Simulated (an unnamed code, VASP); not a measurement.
# Cross-check of BiBrO between VASP and the unnamed code

Aim: how closely do two programs agree when they are given the same cell, functional and k mesh?

Program: the unnamed code. Level of theory: plane waves, with VASP 6.6.1 beside it; band structure at HSEsol. Results are calculated unless marked as measured.

The database entry behind the starting cell differs from later determinations by our own check (0.1 to 0.3 % short, probably kX units), so it need not match the best structure at ambient conditions.

## (1) Starting point

It takes space group P4/nmm (No. 129, tetragonal). Conventional cell: a = 3.916 Å, b = 3.916 Å, c = 8.077 Å, α = 90.00°, β = 90.00°, γ = 90.00°. Nearest to Bi lie 4 O at 2.32 Å and 4 Br at 3.18 Å. Nearest to Br lie 4 Bi at 3.18 Å. Nearest to O lie 4 Bi at 2.32 Å. Farther neighbours and most contacts between anions are not listed.

Structure file:

```xyz
6
Lattice="3.9160 0.0000 0.0000 0.0000 3.9160 0.0000 0.0000 0.0000 8.0770" Properties=species:S:1:pos:R:3 pbc="T T T"
Bi    0.0000    1.9580    1.2439
Bi    1.9580    0.0000    6.8331
Br    0.0000    1.9580    5.2743
Br    1.9580    0.0000    2.8027
O     0.0000    0.0000    0.0000
O     1.9580    1.9580    0.0000
```

## (2) VASP: band structure, HSEsol

Levels along a path test the potential and the projectors away from the mesh points.

Lines of VASP's logs that name or quote its potential files are left out.

File INCAR:

```
SYSTEM = BiBrO
PREC = Accurate
ENCUT = 520
EDIFF = 1E-06
NELM = 100
ISMEAR = 0
SIGMA = 0.02
LREAL = .FALSE.
ALGO = Normal
LHFCALC = .TRUE.
AEXX = 0.25
GGA = PS
HFSCREEN = 0.2
LASPH = .TRUE.
NBANDS = 34
PRECFOCK = Fast
LORBIT = 11
LWAVE = .FALSE.
LCHARG = .FALSE.
KPAR = 4
```

File POSCAR:

```
BiBrO
1.0
    3.9160000000      0.0000000000      0.0000000000
    0.0000000000      3.9160000000      0.0000000000
    0.0000000000      0.0000000000      8.0770000000
Bi Br O
2 2 2
Direct
    0.0000000000      0.5000000000      0.1540000000
    0.5000000000      0.0000000000      0.8460000000
    0.0000000000      0.5000000000      0.6530000000
    0.5000000000      0.0000000000      0.3470000000
    0.0000000000      0.0000000000      0.0000000000
    0.5000000000      0.5000000000      0.0000000000
```

File KPOINTS:

```
Automatic mesh
0
Gamma
4 4 2
0 0 0
```

File KPOINTS_OPT:

```
Line mode
6
Line-mode
Reciprocal
  0.00000000   0.00000000   0.00000000 GAMMA
  0.00000000   0.50000000   0.00000000 X

  0.00000000   0.50000000   0.00000000 X
  0.50000000   0.50000000   0.00000000 M

  0.50000000   0.50000000   0.00000000 M
  0.00000000   0.00000000   0.00000000 GAMMA

  0.00000000   0.00000000   0.00000000 GAMMA
  0.00000000   0.00000000   0.50000000 Z

  0.00000000   0.00000000   0.50000000 Z
  0.00000000   0.50000000   0.50000000 R

  0.00000000   0.50000000   0.50000000 R
  0.50000000   0.50000000   0.50000000 A

  0.50000000   0.50000000   0.50000000 A
  0.00000000   0.00000000   0.50000000 Z

  0.00000000   0.50000000   0.00000000 X
  0.00000000   0.50000000   0.50000000 R

  0.50000000   0.50000000   0.00000000 M
  0.50000000   0.50000000   0.50000000 A
```

The projector-augmented-wave data sets are Bi_d, Br and O (PBE family, release 64).

Command:

```
> mpirun -np 8 vasp_std
```

Numbers of over 12 decimals in the logs are rounded to 6 here.

The log of the run:

```text
[banner, memory and clock lines left out]
running    8 mpi-ranks, on    1 nodes
 distrk:  each k-point on    2 cores,    4 groups
 distr:  one band on    1 cores,    2 groups

 POSCAR found type information on POSCAR BiBrO
 POSCAR found :  3 types and       6 ions
|                                                                             |
|           W    W    AA    RRRRR   N    N  II  N    N   GGGG   !!!           |
|           W    W   A  A   R    R  NN   N  II  NN   N  G    G  !!!           |
|           W    W  A    A  R    R  N N  N  II  N N  N  G       !!!           |
|           W WW W  AAAAAA  RRRRR   N  N N  II  N  N N  G  GGG   !            |
|           WW  WW  A    A  R   R   N   NN  II  N   NN  G    G                |
|           W    W  A    A  R    R  N    N  II  N    N   GGGG   !!!           |
|                                                                             |
|     For optimal performance we recommend to set                             |
|       NCORE = 2 up to number-of-cores-per-socket                            |
|     NCORE specifies how many cores store one orbital (NPAR=cpu/NCORE).      |
|     This setting can greatly improve the performance of VASP for DFT.       |
|     The default, NCORE=1 might be grossly inefficient on modern             |
|     multi-core architectures or massively parallel machines. Do your        |
|     Unfortunately you need to use the default for GW and RPA                |
|     calculations (for HF NCORE is supported but not extensively tested      |
|     yet).                                                                   |
|                                                                             |

|                                                                             |
|               ----> ADVICE to this user running VASP <----                  |
|                                                                             |
|     You enforced a specific xc type in the INCAR file but a different       |
|     [... a line on the potential file left out ...]
|     I HOPE YOU KNOW WHAT YOU ARE DOING!                                     |
|                                                                             |

 LDA part: xc-table for (Slater+PW92), standard interpolation
 found WAVECAR, reading the header
 POSCAR, INCAR and KPOINTS ok, starting setup
 FFT: planning ... GRIDC
 FFT: planning ... GRID_SOFT
 FFT: planning ... GRID
 reading WAVECAR
 the WAVECAR file was read successfully
 initial charge from wavefunction
 entering main loop
       N       E                     dE             d eps       ncg     rms          rms(c)
DAV:   1    -0.360341463405E+02   -0.36034E+02   -0.10204E+00  1026   0.868E+00    0.121E+00
DAV:   2    -0.360412309111E+02   -0.70846E-02   -0.14601E-01   872   0.244E+00    0.848E-01
DAV:   3    -0.360362813523E+02    0.49496E-02   -0.26404E-02  1178   0.104E+00    0.525E-01
DAV:   4    -0.360351376742E+02    0.11437E-02   -0.38245E-03   928   0.402E-01    0.303E-01
DAV:   5    -0.360348789017E+02    0.25877E-03   -0.19018E-03  1044   0.273E-01    0.174E-01
DAV:   6    -0.360347568830E+02    0.12202E-03   -0.85454E-05  1056   0.883E-02    0.105E-01
DAV:   7    -0.360347156518E+02    0.41231E-04   -0.69738E-05   946   0.578E-02    0.591E-02
DAV:   8    -0.360347069070E+02    0.87447E-05   -0.17648E-05   932   0.278E-02    0.324E-02
DAV:   9    -0.360347033302E+02    0.35769E-05   -0.57037E-06   782   0.182E-02    0.174E-02
DAV:  10    -0.360347029477E+02    0.38248E-06   -0.12769E-06   520   0.872E-03
   1 F= -.36034703E+02 E0= -.36034703E+02  d E =-.629849E-31
 Start KPOINTS_OPT (optional k-point list driver)
k-point batch [1-12\54]
       N       E                     dE             ncg
DAV:   1     0.291099595618E+04   -0.11661E+05      816
DAV:   2    -0.470489235276E+04   -0.76159E+04      840
DAV:   3    -0.601549050450E+04   -0.13106E+04      944
DAV:   4    -0.614064723140E+04   -0.12516E+03      920
DAV:   5    -0.614558975736E+04   -0.49425E+01     1126
DAV:   6    -0.614575977181E+04   -0.17001E+00     1062
DAV:   7    -0.614576358441E+04   -0.38126E-02     1158
DAV:   8    -0.614576367584E+04   -0.91433E-04     1012
DAV:   9    -0.614576367755E+04   -0.17109E-05      678
DAV:  10    -0.614576367767E+04   -0.12157E-06      662
[...]
k-point batch [49-54\54]
       N       E                     dE             ncg
DAV:   1     0.104680627931E+05   -0.10787E+05      408
DAV:   2     0.664933566835E+04   -0.38187E+04      440
DAV:   3     0.607278502201E+04   -0.57655E+03      494
DAV:   4     0.603021416983E+04   -0.42571E+02      472
DAV:   5     0.602879504170E+04   -0.14191E+01      548
DAV:   6     0.602875704028E+04   -0.38001E-01      556
DAV:   7     0.602875621747E+04   -0.82281E-03      566
DAV:   8     0.602875620318E+04   -0.14286E-04      508
DAV:   9     0.602875620293E+04   -0.25353E-06      332
```

From OUTCAR (step 2):

```text
ion  position               nearest neighbor table
   1  0.000  0.500  0.154-   5 2.32   6 2.32   5 2.32   6 2.32   4 3.18   4 3.18   4 3.18   4 3.18
                             2 3.72   2 3.72   2 3.72   2 3.72
   2  0.500  0.000  0.846-   5 2.32   6 2.32   6 2.32   5 2.32   3 3.18   3 3.18   3 3.18   3 3.18
                             1 3.72   1 3.72   1 3.72   1 3.72
   3  0.000  0.500  0.653-   2 3.18   2 3.18   2 3.18   2 3.18
   4  0.500  0.000  0.347-   1 3.18   1 3.18   1 3.18   1 3.18
   5  0.000  0.000  0.000-   1 2.32   2 2.32   1 2.32   2 2.32
   6  0.500  0.500  0.000-   1 2.32   2 2.32   2 2.32   1 2.32

  LATTYP: Found a simple tetragonal cell.
 ALAT       =     3.9160000000
 C/A-ratio  =     2.0625638407

 Subroutine GETGRP returns: Found 16 space group operations
 (whereof  8 operations were pure point group operations)

The static configuration has the point symmetry D_2d.
 The point group associated with its full space group is D_4h.

 Found     12 irreducible k-points:

   k-points           NKPTS =     12   k-points in BZ     NKDIM =     32   number of bands    NBANDS=     34

   dimension x,y,z NGX =    30 NGY =   30 NGZ =   60
   dimension x,y,z NGXF=    60 NGYF=   60 NGZF=  120

   ENCUT  =  520.0 eV  38.22 Ry    6.18 a.u.   7.28  7.28 15.02*2*pi/ulx,y,z

   NELECT =      56.0000    total number of electrons

 k-points in reciprocal lattice and weights: Automatic mesh
   0.00000000  0.00000000  0.00000000       0.031
   0.25000000  0.00000000  0.00000000       0.125
   0.50000000  0.00000000  0.00000000       0.062
   0.25000000  0.25000000  0.00000000       0.125
   0.50000000  0.25000000  0.00000000       0.125
   0.50000000  0.50000000  0.00000000       0.031
   0.00000000  0.00000000  0.50000000       0.031
   0.25000000  0.00000000  0.50000000       0.125
   0.50000000  0.00000000  0.50000000       0.062
   0.25000000  0.25000000  0.50000000       0.125
   0.50000000  0.25000000  0.50000000       0.125
   0.50000000  0.50000000  0.50000000       0.031

  exchange ACFDT corr.  =         0.00000000  see jH, gK, PRB 81, 115126

 average (electrostatic) potential at core
       1 -99.9403       2 -99.9403       3 -56.1895       4 -56.1895       5 -63.9132
       6 -63.9132

 E-fermi :   3.5147

 k-point     1 :       0.0000    0.0000    0.0000
  band No.  band energies     occupation
    ...
     24       2.2539      2.00000
     25       2.2539      2.00000
     26       2.5668      2.00000
     27       2.5668      2.00000
     28       2.7372      2.00000
     29       6.7110      0.00000
     30       7.6364      0.00000
     31       9.4480      0.00000
     32       9.4480      0.00000
     33      11.2982      0.00000
    ...

 k-point     2 :       0.2500    0.0000    0.0000
  band No.  band energies     occupation
    ...
     24       2.4653      2.00000
     25       2.7309      2.00000
     26       2.8896      2.00000
     27       2.9923      2.00000
     28       3.2983      2.00000
     29       8.3608      0.00000
     30       8.6437      0.00000
     31       8.6756      0.00000
     32       9.1933      0.00000
     33       9.7836      0.00000
    ...

 k-point     3 :       0.5000    0.0000    0.0000
  band No.  band energies     occupation
    ...
     24       2.2038      2.00000
     25       2.8104      2.00000
     26       2.8104      2.00000
     27       3.3252      2.00000
     28       3.3252      2.00000
     29       8.7863      0.00000
     30       8.7863      0.00000
     31       9.3687      0.00000
     32       9.3687      0.00000
     33      10.0017      0.00000
    ...

  energy-cutoff  :      520.00
  volume of cell :      123.86
      direct lattice vectors                 reciprocal lattice vectors
     3.916000000  0.000000000  0.000000000     0.255362615  0.000000000  0.000000000
     0.000000000  3.916000000  0.000000000     0.000000000  0.255362615  0.000000000
     0.000000000  0.000000000  8.077000000     0.000000000  0.000000000  0.123808345

 POSITION                                       TOTAL-FORCE (eV/Angst)
 -----------------------------------------------------------------------------------
      0.00000      1.95800      1.24386        -0.000000      0.000000     -0.215134
      1.95800      0.00000      6.83314        -0.000000      0.000000      0.215134
      0.00000      1.95800      5.27428         0.000000      0.000000      0.220405
      1.95800      0.00000      2.80272        -0.000000      0.000000     -0.220405
      0.00000      0.00000      0.00000         0.000000      0.000000      0.000000
      1.95800      1.95800      0.00000         0.000000      0.000000      0.000000
 -----------------------------------------------------------------------------------
    total drift:                                0.000001      0.000004     -0.000001

  FREE ENERGIE OF THE ION-ELECTRON SYSTEM (eV)
  ---------------------------------------------------
  free  energy   TOTEN  =       -36.0347029477 eV

  energy  without entropy=      -36.0347029477  energy(sigma->0) =      -36.03470295

 total charge
# of ion       s       p       d       tot
------------------------------------------
    1        1.695   0.802  10.019  12.516
    2        1.695   0.802  10.019  12.516
    3        1.605   3.266   0.011   4.881
    4        1.605   3.266   0.011   4.881
    5        1.575   3.435   0.000   5.010
    6        1.575   3.435   0.000   5.010
--------------------------------------------------
tot          9.749  15.005  20.059  44.813

[... 3 further parts left out ...]
```

(Part 1 of 2 ends here.)

[Lines on the potential files, build, host, timing and source positions are cut from VASP's logs without a mark.]

[Logs are printed without paths, hosts, clocks, repeated set-up lines and the standing remarks that a program may print on its own settings, such as how far it seeks lower states.]

[Hosts, paths, dates, database ids (printed as entryN), source tags and the programs' standing remarks are cut or masked in the printed files.]
